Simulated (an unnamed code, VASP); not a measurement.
# Cu2O (Cuprite): VASP beside the unnamed code

One calculation is typed for both programs; each brings its own data sets. How far apart do they land? The cell is taken from a series of runs on this material, whose earlier steps may have relaxed, scaled, displaced or heated it; both programs get it as it stands.

Program: the unnamed code. Level of theory: plane waves, with VASP 6.6.1 beside it; PBEsol. Results are calculated unless marked as measured.

### 1. Starting point

The structure is cubic, space group Pn-3m (No. 224). Conventional cell: a = 4.223 Å, b = 4.223 Å, c = 4.223 Å, α = 90.00°, β = 90.00°, γ = 90.00°. Nearest to Cu lie 2 O at 1.83 Å. Nearest to O lie 4 Cu at 1.83 Å. Farther neighbours and most contacts between anions are not listed.

Coordinates:

```cif
data_structure
_symmetry_space_group_name_H-M 'P 1'
_symmetry_Int_Tables_number 1
_cell_length_a 4.2228
_cell_length_b 4.2228
_cell_length_c 4.2228
_cell_angle_alpha 90.000
_cell_angle_beta 90.000
_cell_angle_gamma 90.000
_cell_volume 75.30
loop_
_atom_site_label
_atom_site_type_symbol
_atom_site_fract_x
_atom_site_fract_y
_atom_site_fract_z
_atom_site_occupancy
Cu1 Cu 0.75000 0.25000 0.75000 1
Cu2 Cu 0.75000 0.75000 0.25000 1
Cu3 Cu 0.25000 0.75000 0.75000 1
Cu4 Cu 0.25000 0.25000 0.25000 1
O5 O 0.50000 0.50000 0.50000 1
O6 O 0.00000 0.00000 0.00000 1
```

### 2. VASP: single point, PBEsol

With cell and atoms fixed, the geometry can't cause a difference; cores, projectors, grids and the points listed under the comparison can.

Lines of VASP's logs that name or quote its potential files are left out.

File INCAR:

```
SYSTEM = Cu2O
PREC = Accurate
ENCUT = 520
EDIFF = 1E-06
NELM = 120
ISMEAR = 0
SIGMA = 0.01
LREAL = .FALSE.
ALGO = Normal
GGA = PS
NBANDS = 34
LASPH = .TRUE.
LORBIT = 11
LWAVE = .FALSE.
LCHARG = .FALSE.
ISIF = 2
GGA_COMPAT = .FALSE.
EFERMI = MIDGAP
KPAR = 2
```

File POSCAR:

```
Cu2O
1.0
    4.2227679108      0.0000000000      0.0000000000
    0.0000000000      4.2227679108      0.0000000000
    0.0000000000      0.0000000000      4.2227679108
Cu O
4 2
Direct
    0.7500000000      0.2500000000      0.7500000000
    0.7500000000      0.7500000000      0.2500000000
    0.2500000000      0.7500000000      0.7500000000
    0.2500000000      0.2500000000      0.2500000000
    0.5000000000      0.5000000000      0.5000000000
    0.0000000000      0.0000000000      0.0000000000
```

File KPOINTS:

```
Automatic mesh
0
Gamma
5 5 5
0 0 0
```

The projector-augmented-wave data sets are Cu and O (PBE family, release 64).

Run with:

```bash
$ mpirun -np 2 vasp_std
```

Numbers of over 12 decimals in the logs are rounded to 6 here.

Output:

```text
[banner, memory and clock lines left out]
running    2 mpi-ranks, on    1 nodes
 distrk:  each k-point on    1 cores,    2 groups
 distr:  one band on    1 cores,    1 groups

 POSCAR found type information on POSCAR CuO
 POSCAR found :  2 types and       6 ions
|                                                                             |
|               ----> ADVICE to this user running VASP <----                  |
|                                                                             |
|     You enforced a specific xc type in the INCAR file but a different       |
|     [... a line on the potential file left out ...]
|     I HOPE YOU KNOW WHAT YOU ARE DOING!                                     |
|                                                                             |

 LDA part: xc-table for (Slater+PW92), standard interpolation
 POSCAR, INCAR and KPOINTS ok, starting setup
 FFT: planning ... GRIDC
 FFT: planning ... GRID_SOFT
 FFT: planning ... GRID
 WAVECAR not read
 entering main loop
       N       E                     dE             d eps       ncg     rms          rms(c)
DAV:   1     0.533465307732E+03    0.53347E+03   -0.25582E+04   680   0.263E+03
DAV:   2     0.575145691594E+02   -0.47595E+03   -0.46183E+03   680   0.475E+02
DAV:   3    -0.308755957484E+02   -0.88390E+02   -0.85350E+02   972   0.226E+02
DAV:   4    -0.362600198206E+02   -0.53844E+01   -0.53237E+01  1034   0.634E+01
DAV:   5    -0.363127537188E+02   -0.52734E-01   -0.52671E-01   970   0.800E+00    0.194E+01
DAV:   6    -0.338022675641E+02    0.25105E+01   -0.70429E+01   882   0.160E+02    0.133E+01
DAV:   7    -0.298958471353E+02    0.39064E+01   -0.16656E+01   876   0.100E+02    0.325E+00
DAV:   9    -0.299730498503E+02    0.27893E-01   -0.11979E-01   994   0.463E+00    0.815E-01
DAV:  10    -0.299626900469E+02    0.10360E-01   -0.61252E-02   960   0.452E+00    0.278E-01
DAV:  11    -0.299613589230E+02    0.13311E-02   -0.71511E-03  1088   0.110E+00    0.572E-02
DAV:  12    -0.299613292840E+02    0.29639E-04   -0.73438E-04   864   0.279E-01    0.301E-02
DAV:  13    -0.299613288926E+02    0.39141E-06   -0.20918E-04   928   0.213E-01    0.145E-02
DAV:  14    -0.299613256712E+02    0.32214E-05   -0.21113E-05   886   0.993E-02    0.437E-03
DAV:  15    -0.299613254145E+02    0.25668E-06   -0.69752E-07   426   0.166E-02
   1 F= -.29961325E+02 E0= -.29961325E+02  d E =0.000000E+00
```

OUTCAR, selected parts (step 2):

```text
ion  position               nearest neighbor table
   1  0.750  0.250  0.750-   5 1.83   6 1.83
   2  0.750  0.750  0.250-   5 1.83   6 1.83
   3  0.250  0.750  0.750-   5 1.83   6 1.83
   4  0.250  0.250  0.250-   5 1.83   6 1.83
   5  0.500  0.500  0.500-   1 1.83   2 1.83   3 1.83   4 1.83
   6  0.000  0.000  0.000-   1 1.83   2 1.83   3 1.83   4 1.83

  LATTYP: Found a simple cubic cell.
 ALAT       =     4.2227679108

 Subroutine GETGRP returns: Found 48 space group operations
 (whereof 24 operations were pure point group operations)

The static configuration has the point symmetry T_d .
 The point group associated with its full space group is O_h .

 Found     10 irreducible k-points:

   k-points           NKPTS =     10   k-points in BZ     NKDIM =     10   number of bands    NBANDS=     34

   dimension x,y,z NGX =    32 NGY =   32 NGZ =   32
   dimension x,y,z NGXF=    64 NGYF=   64 NGZF=   64

   ENCUT  =  520.0 eV  38.22 Ry    6.18 a.u.   7.85  7.85  7.85*2*pi/ulx,y,z

   NELECT =      56.0000    total number of electrons

 k-points in reciprocal lattice and weights: Automatic mesh
   0.00000000  0.00000000  0.00000000       0.008
   0.20000000  0.00000000  0.00000000       0.048
   0.40000000  0.00000000  0.00000000       0.048
   0.20000000  0.20000000  0.00000000       0.096
   0.40000000  0.20000000  0.00000000       0.192
   0.40000000  0.40000000  0.00000000       0.096
   0.20000000  0.20000000  0.20000000       0.064
   0.40000000  0.20000000  0.20000000       0.192
   0.40000000  0.40000000  0.20000000       0.192
   0.40000000  0.40000000  0.40000000       0.064

 average (electrostatic) potential at core
       1 -65.7051       2 -65.7051       3 -65.7051       4 -65.7051       5 -71.8330
       6 -71.8330

 E-fermi :   5.1919

 k-point     1 :       0.0000    0.0000    0.0000
  band No.  band energies     occupation
    ...
     24       3.2791      2.00000
     25       3.2791      2.00000
     26       4.9089      2.00000
     27       4.9089      2.00000
     28       4.9089      2.00000
     29       5.4750      0.00000
     30       5.9970      0.00000
     31       5.9970      0.00000
     32      12.9710      0.00000
     33      12.9710      0.00000
    ...

 k-point     2 :       0.2000    0.0000    0.0000
  band No.  band energies     occupation
    ...
     24       3.2550      2.00000
     25       3.2550      2.00000
     26       3.7593      2.00000
     27       4.8065      2.00000
     28       4.8065      2.00000
     29       5.8226      0.00000
     30       6.6352      0.00000
     31       7.2192      0.00000
     32      12.3846      0.00000
     33      12.5038      0.00000
    ...

 k-point     3 :       0.4000    0.0000    0.0000
  band No.  band energies     occupation
    ...
     24       3.1647      2.00000
     25       3.5755      2.00000
     26       3.5755      2.00000
     27       4.5579      2.00000
     28       4.5579      2.00000
     29       6.7125      0.00000
     30       7.5863      0.00000
     31       8.1319      0.00000
     32      10.1404      0.00000
     33      12.4830      0.00000
    ...

  Total        0.4096625      0.4096625      0.4096625      0.0000000      0.0000000      0.0000000
  in kB        8.7165606      8.7165606      8.7165606      0.0000000      0.0000000      0.0000000
  external PRESSURE =       8.7165606 kB  Pullay stress =       0.0000000 kB

  energy-cutoff  :      520.00
  volume of cell :       75.30
      direct lattice vectors                 reciprocal lattice vectors
     4.222767911  0.000000000  0.000000000     0.236811499  0.000000000  0.000000000
     0.000000000  4.222767911  0.000000000     0.000000000  0.236811499  0.000000000
     0.000000000  0.000000000  4.222767911     0.000000000  0.000000000  0.236811499

 POSITION                                       TOTAL-FORCE (eV/Angst)
 -----------------------------------------------------------------------------------
      3.16708      1.05569      3.16708         0.000000     -0.000000      0.000000
      3.16708      3.16708      1.05569         0.000000     -0.000000     -0.000000
      1.05569      3.16708      3.16708        -0.000000      0.000000     -0.000000
      1.05569      1.05569      1.05569        -0.000000      0.000000      0.000000
      2.11138      2.11138      2.11138        -0.000000      0.000000     -0.000000
      0.00000      0.00000      0.00000        -0.000000      0.000000     -0.000000
 -----------------------------------------------------------------------------------
    total drift:                               -0.000000      0.000000      0.000000

  FREE ENERGIE OF THE ION-ELECTRON SYSTEM (eV)
  ---------------------------------------------------
  free  energy   TOTEN  =       -29.9613254145 eV

  energy  without entropy=      -29.9613254145  energy(sigma->0) =      -29.96132541

 total charge
# of ion       s       p       d       tot
------------------------------------------
    1        0.438   0.349   9.224  10.011
    2        0.438   0.349   9.224  10.011
    3        0.438   0.349   9.224  10.011
    4        0.438   0.349   9.224  10.011
    5        1.539   3.482   0.000   5.021
    6        1.539   3.482   0.000   5.021
--------------------------------------------------
tot          4.830   8.359  36.898  50.086

[... 3 further parts left out ...]
```

This run has no spin polarisation, so a moment on Cu, if there is one, isn't seen. The gap is read on the k-mesh alone, so it is an upper bound where the band edges lie off the mesh. The PAW data sets were made with PBE, which is usual practice but a small mismatch for other functionals.

### 3. The unnamed code: single point, PBEsol

The unnamed code runs on its PAW soft_1 files.

The same cell, functional and mesh now go to the unnamed code, which takes its cutoff from its data sets.

File input.yaml:

```yaml
crystal:
  lattice:
    - [4.2227679108, 0.0, 0.0]
    - [0.0, 4.2227679108, 0.0]
    - [0.0, 0.0, 4.2227679108]
  atoms:
    - { symbol: Cu, position: [0.75, 0.25, 0.75] }
    - { symbol: Cu, position: [0.75, 0.75, 0.25] }
    - { symbol: Cu, position: [0.25, 0.75, 0.75] }
    - { symbol: Cu, position: [0.25, 0.25, 0.25] }
    - { symbol: O, position: [0.5, 0.5, 0.5] }
    - { symbol: O, position: [0.0, 0.0, 0.0] }
kpoints:
  mp_grid: { grid: [5, 5, 5] }
  band_path:
    path:
      - [[0.0, 0.0, 0.0], [0.0, 0.5, 0.0], [0.5, 0.5, 0.0], [0.0, 0.0, 0.0], [0.5, 0.5, 0.5], [0.0, 0.5, 0.0]]
      - [[0.5, 0.5, 0.0], [0.5, 0.5, 0.5]]
    npoints: 10
scf:
  occupations: { method: fixed }
  n_extra_bands: 10
hamiltonian:
  xc: pbesol
  pseudopotentials: { kind: paw, paw: { folder: soft_1 }, xc_functional: pbe }
output:
  optics:
    e_range: [0, 14]
    de: 0.025
    sigma: 0.1
    nscf_kmesh: { grid: [6, 6, 6] }
    kdotp_interpolation: "on"
    bands: { spectra_wanted_up_to: 14 }
  write_bands: true
```

Run with:

```bash
$ dft run input.yaml --threads 4 --pin off --max-ram 8192MiB --backend cpu --events-out ev --progress --plain --runs-dir out
```

Output:

```text
scf.n_extra_bands = 10 over 44 filled bands (N_el = 88.0): the run solves 54 bands
Engine: dft, aarch64-unknown-linux-gnu
Pseudopotentials: kind: paw
Pseudopotential: Cu, paw, valence charge 19, recommended cutoff 420 eV (normal), soft_1/Cu.paw
Pseudopotential: O, paw, valence charge 6, recommended cutoff 420 eV (normal), soft_1/O.paw
Functional definition: PBEsol
  exchange = pbesol_x
  correlation = pbesol_c
Crystal: 6 atoms, lattice volume = 75.299 Å³
Basis set: ecut = 420 eV, 1419 PW (Γ)
Bands: 54, of which v1, the nominal top of the filled ones, is band 44 counted from 1 (43 counted from 0)
Symmetry: 48 space group operations
Space group: Pn-3m (ITA 224), of the structure as read, at distance tolerance 4.2e-5 Å
k-points: 10 of 125
Non-local potential: Cu, projectors of the file, l = 0: 3, l = 1: 2, l = 2: 3, l = 3: 1
Non-local potential: O, projectors of the file, l = 0: 2, l = 1: 2, l = 2: 1
PAW form: soft (Blöchl's): semilocal exchange-correlation on the pseudo side does not see the compensation charge
PAW frozen core: Cu, regenerated for the run's functional, and the local potential with it (the file was generated under x = pbe(κ = 0.804, μ = 0.219515), c = pbe(β = 0.066725))
PAW frozen core: O, regenerated for the run's functional, and the local potential with it (the file was generated under x = pbe(κ = 0.804, μ = 0.219515), c = pbe(β = 0.066725))
PAW one-centre angular grid: Cu, 590 points (default); XC on 64 Gauss nodes
PAW one-centre angular grid: O, 110 points (default); XC on 64 Gauss nodes
Initial density: superposition of atomic densities (chi_scale 0.1, normalization cell, long waves kept (reshape's long-wave potential 0.00 eV rms))
Initial wavefunctions: pseudopotential atomic-orbital guess
Functional: x = pbesol(κ = 0.804, μ = 0.123457), c = pbesol(β = 0.046)
SCF iter   1: F=—  HF=-27474.247929 eV  |F-HF|=—  |Δ(HF+E_count)|=         —  Δρ=8.72e-2  dr2=3.00e0  ethr=3.10e-3  ⟨swp⟩=4.0  Hψ=1482  notcnv=0  defer=60
preconditioner: auto → Resta (q_TF=auto, 2.800 Å⁻¹)  ε∞=10.3  [insulator: Δε(μ)=0.472 eV  Ē_g=10.483 eV  n_scr=26 (ndim 8)  ℏωp=32.0 eV  f_vac=0.001  ε∞_Penn≈10.3]
SCF iter   2: F=—  HF=-27473.981583 eV  |F-HF|=—  |Δ(HF+E_count)|=   2.66e-1  Δρ=2.46e-2  dr2=1.41e-1  ethr=3.10e-3  ⟨swp⟩=2.0  Hψ=924  notcnv=0  defer=65
SCF iter   3: F=—  HF=-27474.052587 eV  |F-HF|=—  |Δ(HF+E_count)|=   7.10e-2  Δρ=3.86e-2  dr2=6.03e-1  ethr=1.60e-4  ⟨swp⟩=2.1  Hψ=970  notcnv=0  defer=76
SCF iter   4: F=—  HF=-27473.990273 eV  |F-HF|=—  |Δ(HF+E_count)|=   6.23e-2  Δρ=1.16e-2  dr2=5.44e-2  ethr=1.60e-4  ⟨swp⟩=2.1  Hψ=1082  notcnv=0  defer=77
SCF iter   5: F=—  HF=-27473.966551 eV  |F-HF|=—  |Δ(HF+E_count)|=   2.37e-2  Δρ=2.83e-3  dr2=2.93e-3  ethr=6.18e-5  ⟨swp⟩=2.1  Hψ=790  notcnv=0  defer=77
SCF iter   6: F=—  HF=-27473.969489 eV  |F-HF|=—  |Δ(HF+E_count)|=   2.94e-3  Δρ=1.02e-3  dr2=6.02e-4  ethr=3.33e-6  ⟨swp⟩=2.0  Hψ=806  notcnv=0  defer=74
SCF iter   7: F=—  HF=-27473.969566 eV  |F-HF|=—  |Δ(HF+E_count)|=   7.68e-5  Δρ=2.81e-4  dr2=3.82e-5  ethr=6.84e-7  ⟨swp⟩=2.7  Hψ=787  notcnv=0  defer=51
SCF iter   8: F=—  HF=-27473.969587 eV  |F-HF|=—  |Δ(HF+E_count)|=   2.12e-5  Δρ=8.38e-5  dr2=3.44e-6  ethr=4.34e-8  ⟨swp⟩=2.2  Hψ=740  notcnv=0  defer=35
SCF iter   9: F=—  HF=-27473.969581 eV  |F-HF|=—  |Δ(HF+E_count)|=   5.85e-6  Δρ=8.93e-6  dr2=5.36e-8  ethr=3.91e-9  ⟨swp⟩=2.0  Hψ=562  notcnv=0  defer=35
SCF iter  10: F=—  HF=-27473.969581 eV  |F-HF|=—  |Δ(HF+E_count)|=   1.49e-8  Δρ=3.78e-6  dr2=9.15e-9  ethr=6.09e-11  ⟨swp⟩=2.6  Hψ=950  notcnv=0  defer=35
SCF iter  11: F=—  HF=-27473.969581 eV  |F-HF|=—  |Δ(HF+E_count)|=   3.14e-9  Δρ=1.69e-6  dr2=1.88e-9  ethr=1.04e-11  ⟨swp⟩=1.9  Hψ=534  notcnv=0  defer=35
SCF iter  12: F=—  HF=-27473.969581 eV  |F-HF|=—  |Δ(HF+E_count)|=  9.46e-11  Δρ=7.30e-7  dr2=1.65e-10  ethr=2.14e-12  ⟨swp⟩=2.0  Hψ=783  notcnv=0  defer=35
SCF iter  13: F=—  HF=-27473.969581 eV  |F-HF|=—  |Δ(HF+E_count)|=  1.09e-11  Δρ=1.93e-7  dr2=1.84e-11  ethr=1.00e-12  ⟨swp⟩=1.0  Hψ=505  notcnv=0  defer=35
SCF iter  14: F=-27473.969581 eV  HF=-27473.969581 eV  |F-HF|=1.09e-11  |Δ(HF+E_count)|=  3.64e-12  Δρ=3.69e-8  dr2=6.55e-13  ethr=1.00e-12  ⟨swp⟩=7.7  Hψ=1656  notcnv=0
SCF 1 converged in 14 iterations: F = -27473.969581 eV  dr2 = 6.55e-13
  greatest PAW one-centre occupation: 1.000 electrons in one spin orbital (limit 2), on the Cu atom at site 3 (counted from 0), in its partial waves of l = 0
NSCF: frozen V_eff on 62 k-points
NSCF: frozen V_eff on 20 k-points
output.optics: what the bands over the 72 summed would add to eps1, eps2 and the energy-loss function is held between a lower and an upper bound (9 Lanczos steps). eps1, eps2 and their loss function (loss_summed_bands) are given on every row as the summed bands alone make them. Along an axis, on a row where the two bounds hold the loss function to about 1 % of the greater of itself and 0.5 % of |1/eps|, its cell (loss_completed) is given, with the completed eps1 and eps2 that it is formed of (a cell that is left empty reads nan in the table and null in the record). The two bounds hold it so along every axis on all 561 rows up to 14.000 eV. [rest of the remark cut]
SCF converged after 14 iterations
Free energy (F): -27473.969581 eV
Harris-Foulkes:  -27473.969581 eV  (|F-HF|=1.09e-11)
Internal energy: -27473.969581 eV  (E = F + TS)
E sigma→0 (E₀):  -27473.969581 eV
Fermi energy:    11.021002 eV
--- Per-component energies (eV) ---
  E_band       = -1831.856767
  E_kinetic    = 1377.222376
  E_local      = -21367.119013  (includes V_loc(G=0)·N_el)
  E_nonlocal   = 3693.153444
  E_hartree    = 9028.844469
  E_xc         = -409.154193
  E_vxc        = -528.388330  (∫ρ·V_xc dr)
  E_paw        = -7439.547899  (= ΣΔE_a)
  E_vpaw       = -3064.419432  (= ΣTr[D̂ρ^β])
  E_aug_tail   = 0.005373  (compensation charges beyond the density's cutoff)
  E_ewald      = -12358.269524
  E_core_change = 0.895386  (= ΣΔE_core)
  E_smearing   = -0.000000  (= −TS)
  E_closure    = 0.000000  (closes the sum)
  Σ components = -27473.969581   (vs F -27473.969581, Δ=0.00e0)
--- Band table (eV; the first three rows and the last of 10) ---
  k-point 0: bands = [... 40 lower, 9.4100, 11.0210, 11.0210, 11.0210, 11.5774, 12.0738, 12.0738, 19.0409, ... 6 higher]
  k-point 1: bands = [... 40 lower, 9.3802, 9.8604, 10.9181, 10.9181, 11.9225, 12.7169, 13.3085, 18.4580, ... 6 higher]
  k-point 2: bands = [... 40 lower, 9.6873, 9.6873, 10.6686, 10.6686, 12.8076, 13.6776, 14.2173, 16.2257, ... 6 higher]
  k-point 9: bands = [... 40 lower, 10.0338, 10.1207, 10.3344, 10.3344, 13.4058, 13.6289, 13.6289, 15.3657, ... 6 higher]
```

Elapsed: 22 s, on 4 threads of Arm Neoverse V2, shared host; peak memory 1 GiB.

### 4. Side by side

Known differences besides the potentials themselves: fixed occupations in the unnamed code, narrow Gaussian smearing in VASP; the data sets hold 88 valence electrons in the unnamed code (on its PAW soft_1 files) and 56 in VASP; the cutoff is 420 eV in the unnamed code and 520 eV in VASP; the unnamed code makes its cores anew for this functional, VASP keeps those of its PBE data sets. Total energies have different zeros and are not compared.

The two programs side by side:

```csv
quantity,unnamed code,VASP,difference
gap on the k mesh (eV),0.556,0.566,-0.010
```

A gap on the mesh is an upper bound, since the band edges may lie between its points.

### 5. Summary of results

| Property | Result |
| --- | --- |
| difference in gap on the k mesh (single point, PBEsol) | -0.0097 eV |

The difference in gap on the k mesh is -0.0097 eV (single point, PBEsol), within the 0.08 eV picked in this series as the mark of a large difference. The data sets hold unlike numbers of valence electrons (88 in the unnamed code and 56 in VASP), so part of the differences may come from the potentials. Such differences can come from data sets, numerical settings and the points named under the comparisons, not from the functional's error against experiment.

[Lines on the potential files, build, host, timing and source positions are cut from VASP's logs without a mark.]

[Logs are printed without paths, hosts, clocks, repeated set-up lines and the standing remarks that a program may print on its own settings, such as how far it seeks lower states.]

[Hosts, paths, dates, database ids (printed as entryN), source tags and the programs' standing remarks are cut or masked in the printed files.]

[VASP runs that did not converge can be left out without a line of their own.]
